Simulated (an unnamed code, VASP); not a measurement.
# Cross-check of KFeSi between VASP and the unnamed code

One calculation is typed for both programs; each brings its own data sets and cutoff. How far apart do they land? The cell is invented: other elements were put on sites of a known structure type. It may not be a known or stable phase. The cell is taken from a series of runs on this material, whose earlier steps may have relaxed or scaled it; both programs get it as it stands.

Calculated with the unnamed code; plane waves, with VASP 6.6.1 beside it; single point at PBE.

## Step 1: The structure

The structure is hexagonal, space group P-6m2 (No. 187). Conventional cell: a = 5.086 Å, b = 5.086 Å, c = 2.757 Å, α = 90.00°, β = 90.00°, γ = 120.00°. Nearest to K lie 2 K at 2.76 Å and 3 Si at 2.94 Å. Nearest to Fe lie 2 Fe at 2.76 Å. Nearest to Si lie 2 Si at 2.76 Å and 3 K at 2.94 Å. Farther neighbours are not listed.

Structure file:

```cif
data_structure
_symmetry_space_group_name_H-M 'P-6m2'
_symmetry_Int_Tables_number 187
_cell_length_a 5.0861
_cell_length_b 5.0861
_cell_length_c 2.7572
_cell_angle_alpha 90.000
_cell_angle_beta 90.000
_cell_angle_gamma 120.000
_cell_volume 61.77
loop_
_atom_site_label
_atom_site_type_symbol
_atom_site_symmetry_multiplicity
_atom_site_Wyckoff_symbol
_atom_site_fract_x
_atom_site_fract_y
_atom_site_fract_z
_atom_site_occupancy
K1 K 1 b 0.00000 0.00000 0.50000 1
Fe1 Fe 1 c 0.33333 0.66667 0.00000 1
Si1 Si 1 f 0.66667 0.33333 0.50000 1
```

## Step 2: unnamed code: single point, PBE

The unnamed code runs on its default PAW (the set named soft_2) files.

With cell and atoms fixed, the geometry can't cause a difference; cores, projectors, grids and the points listed under the comparison can.

The input, input.yaml:

```yaml
crystal:
  lattice:
    - [5.0860889941, 8.0e-10, 0.0]
    - [-2.5430444904, 4.4046822804, 0.0]
    - [0.0, 0.0, 2.75717208]
  atoms:
    - { symbol: K, position: [0.33333333, 0.66666667, 0.5] }
    - { symbol: Fe, position: [0.66666667, 0.33333333, 0.0], spin: 3.0 }
    - { symbol: Si, position: [0.0, 0.0, 0.5] }
hamiltonian:
  xc: pbe
  pseudopotentials: { kind: paw }
magnetization:
  spin_polarized: true
kpoints:
  mp_grid: { grid: [5, 5, 8] }
scf:
  occupations: { method: fermi_dirac, width: 0.05 }
  n_extra_bands: 7
output:
  forces: true
  stress: true
  eigenvalues: true
```

On the command line:

```sh
dft run input.yaml --threads 2 --pin off --max-ram 4608MiB --backend cpu --events-out ev --progress --plain --runs-dir out
```

Numbers of over 12 decimals in the logs are rounded to 6 here.

What it wrote:

```text
Warning: the atoms were moved onto the symmetric positions of the space group found under crystal.symmetry.tolerance 1.0e-5 (fractional; no operation is sought that the atoms, as they stand in a round, miss by more than twice it, and no atom is moved by as much as it), and the run uses the moved positions. Before a round's move an operation carried an atom to 5.09e-8 Å from where it should land, the largest such dist [...]
scf.n_extra_bands = 7 over 15 filled bands (N_el = 29.0): the run solves 22 bands
Engine: dft, aarch64-unknown-linux-gnu
Pseudopotentials: kind: paw
Pseudopotential: K, paw, valence charge 9, recommended cutoff 420 eV (normal), K.paw
Pseudopotential: Fe, paw, valence charge 16, recommended cutoff 420 eV (normal), Fe.paw
Pseudopotential: Si, paw, valence charge 4, recommended cutoff 420 eV (normal), Si.paw
Functional definition: PBE
  parameter kappa = 0.804
  parameter beta = 0.066725
  exchange = pbe_x(kappa = kappa, mu = beta*pi^2/3)
  correlation = pbe_c(beta = beta)
Crystal: 3 atoms, lattice volume = 61.768 Å³
Basis set: ecut = 420 eV, 1251 PW (Γ), exchange–correlation on 72×72×40 points (8 copies of the dense FFT grid, shifted against one another)
Bands: 22, of which v1, the nominal top of the filled ones, is band 15 counted from 1 (14 counted from 0)
Symmetry: 12 space group operations
Space group: P-6m2 (ITA 187), of the structure as read, at distance tolerance 4.0e-5 Å
Magnetic group: BNS 187.209 (UNI 1439), of the structure as read, at distance tolerance 4.0e-5 Å
k-points: 25 of 200 (time reversal used)
Non-local potential: K, projectors of the file, l = 0: 3, l = 1: 2, l = 2: 2
Non-local potential: Fe, projectors of the file, l = 0: 3, l = 1: 2, l = 2: 3, l = 3: 1
Non-local potential: Si, projectors of the file, l = 0: 2, l = 1: 2, l = 2: 2
PAW form: soft (Blöchl's): semilocal exchange-correlation on the pseudo side does not see the compensation charge
PAW one-centre angular grid: K, 110 points (default); XC on 64 Gauss nodes
PAW one-centre angular grid: Fe, 590 points (default); XC on 64 Gauss nodes
PAW one-centre angular grid: Si, 110 points (default); XC on 64 Gauss nodes
Initial density: superposition of atomic densities (chi_scale 0.1, normalization cell, long waves kept (reshape's long-wave potential 0.00 eV rms))
Starting moments: Σ|m| = 3 μB on 1 of 3 sites
Initial wavefunctions: pseudopotential atomic-orbital guess
[...]
SCF iter   3: F=—  HF=-6650.660621 eV  |F-HF|=—  |Δ(HF+E_count)|=   1.83e-1  Δρ=9.97e-3 (↑5.10e-3 ↓9.97e-3)  dr2=3.43e-2  dr2_m=2.54e-2  M=2.975 μB ∫|m|=3.316 μB  β_m=0.48  ethr=5.80e-4  ⟨swp⟩=2.7  Hψ=1830  notcnv=0  defer=51
SCF iter   4: F=—  HF=-6650.779314 eV  |F-HF|=—  |Δ(HF+E_count)|=   1.19e-1  Δρ=5.11e-3 (↑2.14e-3 ↓5.11e-3)  dr2=3.35e-2  dr2_m=2.14e-3  M=2.956 μB ∫|m|=3.249 μB  β_m=0.52  ethr=1.18e-4  ⟨swp⟩=2.3  Hψ=2198  notcnv=0  defer=54
SCF iter   5: F=—  HF=-6650.814771 eV  |F-HF|=—  |Δ(HF+E_count)|=   3.55e-2  Δρ=4.18e-3 (↑1.28e-3 ↓4.18e-3)  dr2=1.69e-2  dr2_m=1.55e-3  M=2.951 μB ∫|m|=3.237 μB  β_m=0.76  ethr=1.16e-4  ⟨swp⟩=2.1  Hψ=1489  notcnv=0  defer=54
SCF iter   6: F=—  HF=-6650.830731 eV  |F-HF|=—  |Δ(HF+E_count)|=   1.60e-2  Δρ=8.55e-4 (↑6.45e-4 ↓8.55e-4)  dr2=5.17e-4  dr2_m=2.36e-4  M=2.949 μB ∫|m|=3.227 μB  β_m=0.76  ethr=5.81e-5  ⟨swp⟩=2.0  Hψ=1775  notcnv=0  defer=56
SCF iter   7: F=—  HF=-6650.831002 eV  |F-HF|=—  |Δ(HF+E_count)|=   2.71e-4  Δρ=3.02e-4 (↑3.02e-4 ↓2.57e-4)  dr2=1.17e-4  dr2_m=1.00e-5  M=2.947 μB ∫|m|=3.227 μB  β_m=0.86  ethr=1.78e-6  ⟨swp⟩=2.2  Hψ=1889  notcnv=0  defer=55
SCF iter   8: F=—  HF=-6650.831003 eV  |F-HF|=—  |Δ(HF+E_count)|=   2.29e-7  Δρ=7.39e-5 (↑6.90e-5 ↓7.39e-5)  dr2=6.55e-6  dr2_m=1.20e-6  M=2.946 μB ∫|m|=3.227 μB  β_m=0.81  ethr=4.03e-7  ⟨swp⟩=2.2  Hψ=1431  notcnv=0  defer=55
SCF iter   9: F=—  HF=-6650.830976 eV  |F-HF|=—  |Δ(HF+E_count)|=   2.68e-5  Δρ=7.10e-5 (↑1.71e-5 ↓7.10e-5)  dr2=5.17e-6  dr2_m=6.10e-7  M=2.946 μB ∫|m|=3.227 μB  β_m=0.90  ethr=2.26e-8  ⟨swp⟩=2.1  Hψ=1587  notcnv=0  defer=55
SCF iter  10: F=—  HF=-6650.830976 eV  |F-HF|=—  |Δ(HF+E_count)|=   4.34e-7  Δρ=4.42e-5 (↑1.45e-5 ↓4.42e-5)  dr2=2.10e-6  dr2_m=1.67e-7  M=2.947 μB ∫|m|=3.227 μB  β_m=0.87  ethr=1.78e-8  ⟨swp⟩=1.0  Hψ=1102  notcnv=0  defer=55
SCF iter  11: F=—  HF=-6650.830976 eV  |F-HF|=—  |Δ(HF+E_count)|=   3.29e-8  Δρ=1.65e-5 (↑1.40e-5 ↓1.65e-5)  dr2=5.07e-7  dr2_m=6.42e-9  M=2.946 μB ∫|m|=3.227 μB  β_m=0.68  ethr=7.24e-9  ⟨swp⟩=2.1  Hψ=1396  notcnv=0  defer=55
SCF iter  12: F=—  HF=-6650.830976 eV  |F-HF|=—  |Δ(HF+E_count)|=   5.89e-8  Δρ=6.23e-6 (↑5.18e-6 ↓6.23e-6)  dr2=7.37e-8  dr2_m=1.72e-9  M=2.946 μB ∫|m|=3.227 μB  β_m=0.83  ethr=1.75e-9  ⟨swp⟩=1.7  Hψ=1211  notcnv=0  defer=55
[...]
SCF 1 converged in 13 iterations: F = -6650.830976 eV  dr2 = 1.99e-8
  greatest PAW one-centre occupation: 1.004 electrons in one spin orbital (limit 2), on the Fe atom at site 1 (counted from 0), in its partial waves of l = 1
Symmetry: 4 space group operations
k-points: 45 of 200 (time reversal used)
Initial density: read from a saved state, or passed on in memory by an earlier SCF of this step, an earlier step, the calling program or the single point that the run made first
Starting moments: Σ|m| = 3 μB on 1 of 3 sites; this step starts from the density that it was given
Initial wavefunctions: those read from a saved state, or passed on in memory by an earlier step or the calling program
[...]
preconditioner: auto → none  [metal: Δε(μ)=0.023 eV  Ē_g=9.976 eV  σ=0.050 eV  W_gap=0.11  n_scr=8 (ndim 8)  ℏωp=20.6 eV  f_vac=0.000  D(μ)=4.35/eV (n_scr^D=44)]
[...]
SCF iter   6: F=-6650.872901 eV  HF=-6650.872901 eV  |F-HF|=9.90e-10  |Δ(HF+E_count)|=   2.42e-8  Δρ=1.01e-6 (↑1.01e-6 ↓6.88e-7)  dr2=9.12e-10  dr2_m=4.66e-11  M=2.948 μB ∫|m|=3.213 μB  ethr=2.22e-10  ⟨swp⟩=1.0  Hψ=5132  notcnv=0
SCF iter   7: F=-6650.872901 eV  HF=-6650.872901 eV  |F-HF|=9.55e-10  |Δ(HF+E_count)|=  1.46e-11  Δρ=1.00e-6 (↑1.00e-6 ↓6.70e-7)  dr2=8.83e-10  dr2_m=4.75e-11  M=2.948 μB ∫|m|=3.213 μB  ethr=3.14e-12  ⟨swp⟩=1.0  Hψ=6259  notcnv=0
SCF 2 converged in 7 iterations: F = -6650.872901 eV  dr2 = 8.83e-10
iter 1 solved again at ethr=3.04e-12 eV; its pass at ethr=3.10e-3 eV (dr2=8.82e-10 eV) is discarded
SCF iter   1: F=—  HF=-6650.872901 eV  |F-HF|=—  |Δ(HF+E_count)|=         —  Δρ=1.00e-6 (↑1.00e-6 ↓6.70e-7)  dr2=8.82e-10  dr2_m=4.76e-11  M=2.948 μB ∫|m|=3.213 μB  β_m=0.30  ethr=3.04e-12  ⟨swp⟩=1.3  Hψ=9167  notcnv=0
preconditioner: auto → none  [metal: Δε(μ)=0.051 eV  Ē_g=9.997 eV  σ=0.050 eV  W_gap=0.25  n_scr=8 (ndim 8)  ℏωp=20.6 eV  f_vac=0.000  D(μ)=1.89/eV (n_scr^D=8)]
SCF iter   2: F=-6650.872901 eV  HF=-6650.872901 eV  |F-HF|=1.85e-9  |Δ(HF+E_count)|=  2.00e-11  Δρ=1.25e-6 (↑4.73e-7 ↓1.25e-6)  dr2=2.18e-9  dr2_m=1.41e-10  M=2.948 μB ∫|m|=3.213 μB  ethr=3.04e-12  ⟨swp⟩=4.3  Hψ=5172  notcnv=0
SCF 3 converged in 2 iterations: F = -6650.872901 eV  dr2 = 2.18e-9
Symmetry: 2 space group operations
k-points: 65 of 200 (time reversal used)
iter 1 solved again at ethr=7.54e-12 eV; its pass at ethr=3.45e-6 eV (dr2=2.19e-9 eV) is discarded
SCF iter   1: F=—  HF=-6650.872901 eV  |F-HF|=—  |Δ(HF+E_count)|=         —  Δρ=1.25e-6 (↑4.75e-7 ↓1.25e-6)  dr2=2.19e-9  dr2_m=1.41e-10  M=2.948 μB ∫|m|=3.213 μB  ethr=7.54e-12  ⟨swp⟩=1.0  Hψ=16485  notcnv=0
SCF iter   2: F=—  HF=-6650.892421 eV  |F-HF|=—  |Δ(HF+E_count)|=   1.95e-2  Δρ=1.22e-2 (↑5.67e-3 ↓1.22e-2)  dr2=1.90e-1  dr2_m=7.76e-3  M=2.966 μB ∫|m|=3.282 μB  ethr=3.45e-6  ⟨swp⟩=1.0  Hψ=16245  notcnv=0
SCF iter   3: F=—  HF=-6650.872195 eV  |F-HF|=—  |Δ(HF+E_count)|=   2.02e-2  Δρ=6.17e-4 (↑6.17e-4 ↓4.67e-4)  dr2=2.87e-4  dr2_m=5.56e-5  M=2.948 μB ∫|m|=3.211 μB  ethr=3.45e-6  ⟨swp⟩=1.0  Hψ=8926  notcnv=0
SCF iter   4: F=—  HF=-6650.872897 eV  |F-HF|=—  |Δ(HF+E_count)|=   7.02e-4  Δρ=2.61e-5 (↑1.56e-5 ↓2.61e-5)  dr2=4.37e-7  dr2_m=7.11e-8  M=2.948 μB ∫|m|=3.213 μB  ethr=1.75e-6  ⟨swp⟩=1.0  Hψ=7146  notcnv=0
an SCF along what the orbitals of the run's state read of its open shells (or to have them read: on a GPU, or by another smearing), with 10 of the crystal's symmetry operations given up (65 k-points in place of 25), reached no lower state that the run goes on to. This is no proof of a minimum
SCF converged after 2 iterations
Magnetization: 2.9482 μB (15.9741 up, 13.0259 down)
Absolute magnetization: 3.2142 μB (∫|ρ↑−ρ↓|, with the PAW one-centre terms)
Spin contamination: 0.1433 ħ² per cell (⟨S²⟩ above its minimum at these occupations)
Per-site moments (μB) at R_I (Å): [(-0.00728158, 1.137333), (2.948321, 1.137333), (-0.026676, 1.137333)]
Free energy (F): -6650.872901 eV
Harris-Foulkes:  -6650.872901 eV  (|F-HF|=1.85e-9)
Internal energy: -6650.856742 eV  (E = F + TS)
E sigma→0 (E₀):  -6650.864822 eV
Entropy (-TS):   -0.016159 eV (-5.386 meV/atom)
Fermi energy:    8.757844 eV
--- Per-component energies (eV) ---
  E_band       = -425.283213
  E_kinetic    = 638.556446
  E_local      = -3819.942600  (includes V_loc(G=0)·N_el)
  E_nonlocal   = 267.275696
  E_hartree    = 1593.144435
  E_xc         = -304.267644
  E_vxc        = -358.027974  (∫ρ·V_xc dr)
  E_paw        = -2666.262824  (= ΣΔE_a)
  E_vpaw       = -339.431286  (= ΣTr[D̂ρ^β])
  E_aug_tail   = 0.000861  (compensation charges beyond the density's cutoff)
  E_ewald      = -2359.361113
  E_smearing   = -0.016159  (= −TS)
  E_closure    = -0.000000  (closes the sum)
  Σ components = -6650.872901   (vs F -6650.872901, Δ=0.00e0)
--- Forces (eV/Å), atoms counted from 1 ---
  atom   1  K     -0.00000000    -0.09735809     0.00000000
  atom   2  Fe     0.00000000     0.07133648     0.00000000
  atom   3  Si     0.00000000     0.02601841     0.00000000
  max |Σ_I F_I| component: 3.20e-6 eV/Å
--- Stress (GPa, compression-positive) ---
        1.079894       0.000000       0.000000
        0.000000       1.536611       0.000000
        0.000000       0.000000      -2.756763
  P = ⅓ Tr σ = -0.0468 GPa (-0.468 kbar)
--- Band table (eV; the first three rows and the last of 90) ---
  k-point 0 ↑: bands = [... 11 lower, 5.8350, 6.6553, 6.7102, 7.2346, 7.5325, 7.6234, 11.8568, 11.9497, ... 3 higher]
  k-point 1 ↑: bands = [... 11 lower, 5.8934, 6.3791, 6.5451, 7.6049, 7.7898, 7.8394, 11.9872, 12.0815, ... 3 higher]
  k-point 2 ↑: bands = [... 11 lower, 6.0222, 6.3167, 6.4737, 8.3826, 8.4581, 8.5083, 10.1950, 12.1494, ... 3 higher]
  k-point 44 ↓: bands = [... 11 lower, 8.2754, 8.5165, 8.7019, 9.2064, 9.6213, 10.9634, 11.0467, 11.4046, ... 3 higher]
```

The job ended after 46 s (2 threads of Arm Neoverse V2, shared host; peak memory 0.71 GiB).

The column dr2 measures how far the density is from self-consistency, as an energy; F and HF (Harris–Foulkes) agree once it is small.

The run ends at a pressure of -0.05 GPa, with forces up to 0.097 eV/Å.

(Part 1 of 2 ends here.)

[Lines on the potential files, build, host, timing and source positions are cut from VASP's logs without a mark.]

[Logs are printed without paths, hosts, clocks, repeated set-up lines and the standing remarks that a program may print on its own settings, such as how far it seeks lower states.]

[Hosts, paths, dates, database ids (printed as entryN), source tags and the programs' standing remarks are cut or masked in the printed files.]
